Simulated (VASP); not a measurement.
# TaRh3 (Pm-3m) in VASP: further runs

TaRh3 is run at these levels: LDA, r2SCAN; tasks: single point.

Everything below comes from runs of VASP 6.6.1. Logs are shortened: lines on timing, memory, paths and dates and some standing lists are left out, and cuts for length are marked.

### 1 The cell of the first run

The structure is cubic, space group Pm-3m (No. 221). Conventional cell: a = 3.860 Å, b = 3.860 Å, c = 3.860 Å, α = 90.00°, β = 90.00°, γ = 90.00°. Within 3.6 Å of Ta (site symmetry m-3m) lie 12 Rh at 2.73 Å. Rh (site symmetry 4/mmm) has 4 Ta at 2.73 Å and 8 Rh at 2.73 Å within 3.6 Å.

### 2 Single point, LDA

The input, INCAR:

```
SYSTEM = TaRh3
ALGO = Normal
EDIFF = 1E-6
ENCUT = 500
GGA = CA
GGA_COMPAT = .False.
ISIF = 2
ISMEAR = -1
LASPH = .True.
LCHARG = .False.
LREAL = .False.
LWAVE = .False.
NBANDS = 36
NELM = 120
PREC = Accurate
SIGMA = 0.05
```

The input, KPOINTS:

```
k-points
0
Gamma
  7 7 7
  0 0 0
```

The input, POSCAR:

```
TaRh3
1.0
    3.8600000000      0.0000000000      0.0000000000
    0.0000000000      3.8600000000      0.0000000000
    0.0000000000      0.0000000000      3.8600000000
Ta Rh
1 3
Direct
    0.0000000000      0.0000000000      0.0000000000
    0.5000000000      0.5000000000      0.0000000000
    0.5000000000      0.0000000000      0.5000000000
    0.0000000000      0.5000000000      0.5000000000
```

Potentials or basis: VASP PAW LDA potentials, release 64 (Ta_pv, Rh_pv).

Started as:

```
$ cat potpaw_LDA.64/Ta_pv/POTCAR potpaw_LDA.64/Rh_pv/POTCAR > POTCAR
$ mpirun -np 1 vasp_std > vasp.out
```

OUTCAR:

```text
SYSTEM = TaRh3
   EDIFF = 1E-6
   ENCUT = 500
   GGA = CA
   ISIF = 2
   ISMEAR = -1
   LASPH = .True.
   LREAL = .False.
   NELM = 120
   PREC = Accurate

 ion  position               nearest neighbor table
   1  0.000  0.000  0.000-   2 2.73   3 2.73   4 2.73   3 2.73   4 2.73   2 2.73   4 2.73   4 2.73
                             2 2.73   3 2.73   3 2.73   2 2.73
   2  0.500  0.500  0.000-   1 2.73   3 2.73   4 2.73   3 2.73   4 2.73   1 2.73   3 2.73   3 2.73
                             1 2.73   4 2.73   4 2.73   1 2.73
   3  0.500  0.000  0.500-   1 2.73   2 2.73   4 2.73   1 2.73   2 2.73   2 2.73   4 2.73   2 2.73
                             1 2.73   4 2.73   1 2.73   4 2.73
   4  0.000  0.500  0.500-   1 2.73   2 2.73   3 2.73   1 2.73   2 2.73   1 2.73   3 2.73   1 2.73
                             2 2.73   3 2.73   2 2.73   3 2.73

  LATTYP: Found a simple cubic cell.
 ALAT       =     3.8600000000

  Lattice vectors:

 A1 = (   3.8600000000,   0.0000000000,   0.0000000000)
 A2 = (   0.0000000000,   3.8600000000,   0.0000000000)
 A3 = (   0.0000000000,   0.0000000000,   3.8600000000)

Analysis of symmetry for initial positions (statically):
=====================================================================
 Subroutine PRICEL returns:
 Original cell was already a primitive cell.

 Routine SETGRP: Setting up the symmetry group for a
 simple cubic supercell.

 Subroutine GETGRP returns: Found 48 space group operations
 (whereof 48 operations were pure point group operations)
 out of a pool of 48 trial point group operations.

The static configuration has the point symmetry O_h .

Analysis of symmetry for dynamics (positions and initial velocities):
=====================================================================
 Subroutine PRICEL returns:
 Original cell was already a primitive cell.

 Routine SETGRP: Setting up the symmetry group for a
 simple cubic supercell.

 Subroutine GETGRP returns: Found 48 space group operations
 (whereof 48 operations were pure point group operations)
 out of a pool of 48 trial point group operations.

The dynamic configuration has the point symmetry O_h .

 Subroutine INISYM returns: Found 48 space group operations
 (whereof 48 operations are pure point group operations),
 and found     1 'primitive' translations

----------------------------------------------------------------------------------------

[... 88 lines left out ...]
   LASPH  =      T    aspherical Exc in radial PAW
   ENCUT  =  500.0 eV  36.75 Ry    6.06 a.u.   7.04  7.04  7.04*2*pi/ulx,y,z
   NELM   =    120;   NELMIN=  2; NELMDL= -5     # of ELM steps
   EDIFF  = 0.1E-05   stopping-criterion for ELM
   LREAL  =      F    real-space projection
   EDIFFG = 0.1E-04   stopping-criterion for IOM
   NSW    =      0    number of steps for IOM
   IBRION =     -1    ionic relax: 0-MD 1-quasi-New 2-CG
   NFREE  =      0    steps in history (QN), initial steepest desc. (CG)
   ISIF   =      2    stress and relaxation
   ISYM   =      2    0-nonsym 1-usesym 2-fastsym
   POTIM  = 0.5000    time-step for ionic-motion
   TEBEG  =    0.0;   TEEND  =   0.0 temperature during run
   PSTRESS=    0.0 pullay stress
   NELECT =      56.0000    total number of electrons
   NUPDOWN=      -1.0000    fix difference up-down
   EMIN   =  10.00;   EMAX   =-10.00  energy-range for DOS
   EFERMI =   0.00;   METHOD = LEGACY
   ISMEAR =    -1;   SIGMA  =   0.05  broadening in eV -4-tet -1-fermi 0-gaus
   EFERMI_NEDOS =   21; number of points for ismear=-14 and -15
   IALGO  =     38    algorithm
   IMIX   =      4    mixing-type and parameters
     AMIX     =   0.40;   BMIX     =  1.00
     AMIX_MAG =   1.60;   BMIX_MAG =  1.00
  volume/ion in A,a.u.               =      14.38        97.03
  Fermi-wavevector in a.u.,A,eV,Ry     =   1.622620  3.066307 35.822728  2.632896
  Thomas-Fermi vector in A             =   2.716204
   LORBIT       =      0    0 simple, 1 ext, 2 COOP (PROOUT), +10 PAW based schemes
   GGA     = CA    functional components
   LHFCALC =     F    Hartree Fock is set to
   AEXX    =    0.0000 exact exchange contribution
   IVDW    =     0    specifies the selected vdW correction
   LEPSILON=     F    determine dielectric tensor
   LRPA    =     F    only Hartree local field effects (RPA)
 non-spin polarized calculation
  energy-cutoff  :      500.00
  volume of cell :       57.51
 maximum number of plane-waves:      1474
   NGX = 15   NGY = 15   NGZ = 15

 number of electron      56.0000008 magnetization

 Free energy of the ion-electron system (eV)
  ---------------------------------------------------
  ext. energy  EPLUGINS =         0.00000000
  ---------------------------------------------------
  free energy    TOTEN  =       -41.34394362 eV

  energy without entropy =      -41.32292813  energy(sigma->0) =      -41.33343588

 E-fermi :  10.3455     XC(G=0): -14.0625

 val. band max:       10.3405789047   @ k =   0.2857   0.2857   0.0000
 cond. band min:      10.3819771044   @ k =   0.4286   0.2857   0.1429
 fundamental gap:      0.0413981997
 Fermi energy:        10.3455134167

 k-point     1 :       0.0000    0.0000    0.0000
  band No.  band energies     occupation
      1     -36.1653      2.00000
      2     -36.1653      2.00000
      3     -36.1653      2.00000
      4     -35.9359      2.00000
      5     -35.9359      2.00000
      6     -35.9359      2.00000
[... 769 lines left out ...]
     35      14.2433      0.00000
     36      14.2433      0.00000

------------------------ aborting loop because EDIFF is reached ----------------------------------------

  FORCE on cell =-STRESS in cart. coord.  units (eV):
  Direction    XX          YY          ZZ          XY          YZ          ZX
  --------------------------------------------------------------------------------------
  -------------------------------------------------------------------------------------
  Total       -2.9213002     -2.9213002     -2.9213002     -0.0000000      0.0000000     -0.0000000
  in kB      -81.3813441    -81.3813441    -81.3813441     -0.0000000      0.0000000     -0.0000000
  external PRESSURE =     -81.3813441 kB  Pullay stress =       0.0000000 kB

 VOLUME and BASIS-vectors are now :
 -----------------------------------------------------------------------------
  energy-cutoff  :      500.00
  volume of cell :       57.51
      direct lattice vectors                 reciprocal lattice vectors
     3.860000000  0.000000000  0.000000000     0.259067358  0.000000000  0.000000000
     0.000000000  3.860000000  0.000000000     0.000000000  0.259067358  0.000000000
     0.000000000  0.000000000  3.860000000     0.000000000  0.000000000  0.259067358

 POSITION                                       TOTAL-FORCE (eV/Angst)
 -----------------------------------------------------------------------------------
      0.00000      0.00000      0.00000         0.000000      0.000000      0.000000
      1.93000      1.93000      0.00000         0.000000      0.000000      0.000000
      1.93000      0.00000      1.93000         0.000000      0.000000      0.000000
      0.00000      1.93000      1.93000         0.000000      0.000000      0.000000
 -----------------------------------------------------------------------------------
    total drift:                                0.000000      0.000000      0.000000

  FREE ENERGIE OF THE ION-ELECTRON SYSTEM (eV)
  ---------------------------------------------------
  free  energy   TOTEN  =       -41.3439436218 eV

  energy  without entropy=      -41.3229281302  energy(sigma->0) =      -41.33343588
```

Wall time 26 s (1 thread of AMD EPYC 7R43 (Zen 3), shared host); peak memory 0.12 GiB.

What came out:

| Quantity | Value |
| --- | --- |
| Free energy | -41.3439 eV |
| Pressure | -8.1 GPa |
| Band gap on the k mesh | zero (bands 28 and 29 overlap by 1.82 eV) |

Levels at points of the mesh, in eV from the Fermi level:
```csv
k point,band 25,band 26,band 27,band 28,band 29,band 30,band 31,band 32
"(0.00, 0.00, 0.00)",0.43,0.96,0.96,0.96,3.12,3.12,3.33,3.33
```

Caveat: the cell stands under tension; spin-orbit coupling is left out, which moves the levels of the heavy elements.

### 3 Single point, r2SCAN

POSCAR is that of step 2.

The input, INCAR.step1:

```
PREC = Accurate
ENCUT = 550
ISMEAR = -1
SIGMA = 0.05
LREAL = False
LASPH = True
NELM = 120
NBANDS = 36
GGA = PE
ALGO = Normal
EDIFF = 1E-5
LWAVE = True
LCHARG = False
GGA_COMPAT = False
```

The input, INCAR.step2:

```
PREC = Accurate
ENCUT = 550
EDIFF = 1E-6
ISMEAR = -1
SIGMA = 0.05
LREAL = False
LASPH = True
NELM = 120
ALGO = Normal
ISIF = 2
LWAVE = False
LCHARG = False
METAGGA = R2SCAN
LMIXTAU = True
NBANDS = 36
ISTART = 1
GGA_COMPAT = False
```

The input, KPOINTS:

```
regular mesh
0
Gamma
  7 7 7
```

Potentials or basis: VASP PAW PBE potentials, release 64 (Ta_pv, Rh_pv).

Started as:

```
$ cat potpaw_PBE.64/Ta_pv/POTCAR potpaw_PBE.64/Rh_pv/POTCAR > POTCAR
$ cp INCAR.step1 INCAR
$ mpirun -np 1 vasp_std > vasp.out
$ cp INCAR.step2 INCAR
$ mpirun -np 1 vasp_std > vasp.out
```

Run time: 2.2 min. Hardware: 1 thread of AMD EPYC 7R43 (Zen 3), shared host; peak memory 0.16 GiB.

The run converged. Its results:

| Item | Value |
| --- | --- |
| Free energy | -123.5631 eV |
| Pressure | 2.1 GPa |
| Band gap on the k mesh | zero (bands 28 and 29 overlap by 1.88 eV) |

Levels at points of the mesh, in eV from the Fermi level:
| k point | band 24 | band 25 | band 26 | band 27 | band 28 | band 29 | band 30 | band 31 | band 32 | band 33 |
| --- | --- | --- | --- | --- | --- | --- | --- | --- | --- | --- |
| (0.00, 0.00, 0.00) | -0.66 | 0.42 | 1.02 | 1.02 | 1.02 | 3.28 | 3.28 | 3.42 | 3.42 | 3.42 |

Caveat: the PAW data sets were made with another functional, which shifts forces and pressure a little; spin-orbit coupling is left out, which moves the levels of the heavy elements.

The gap in the log of VASP goes by the Fermi energy; the results here count the filled bands.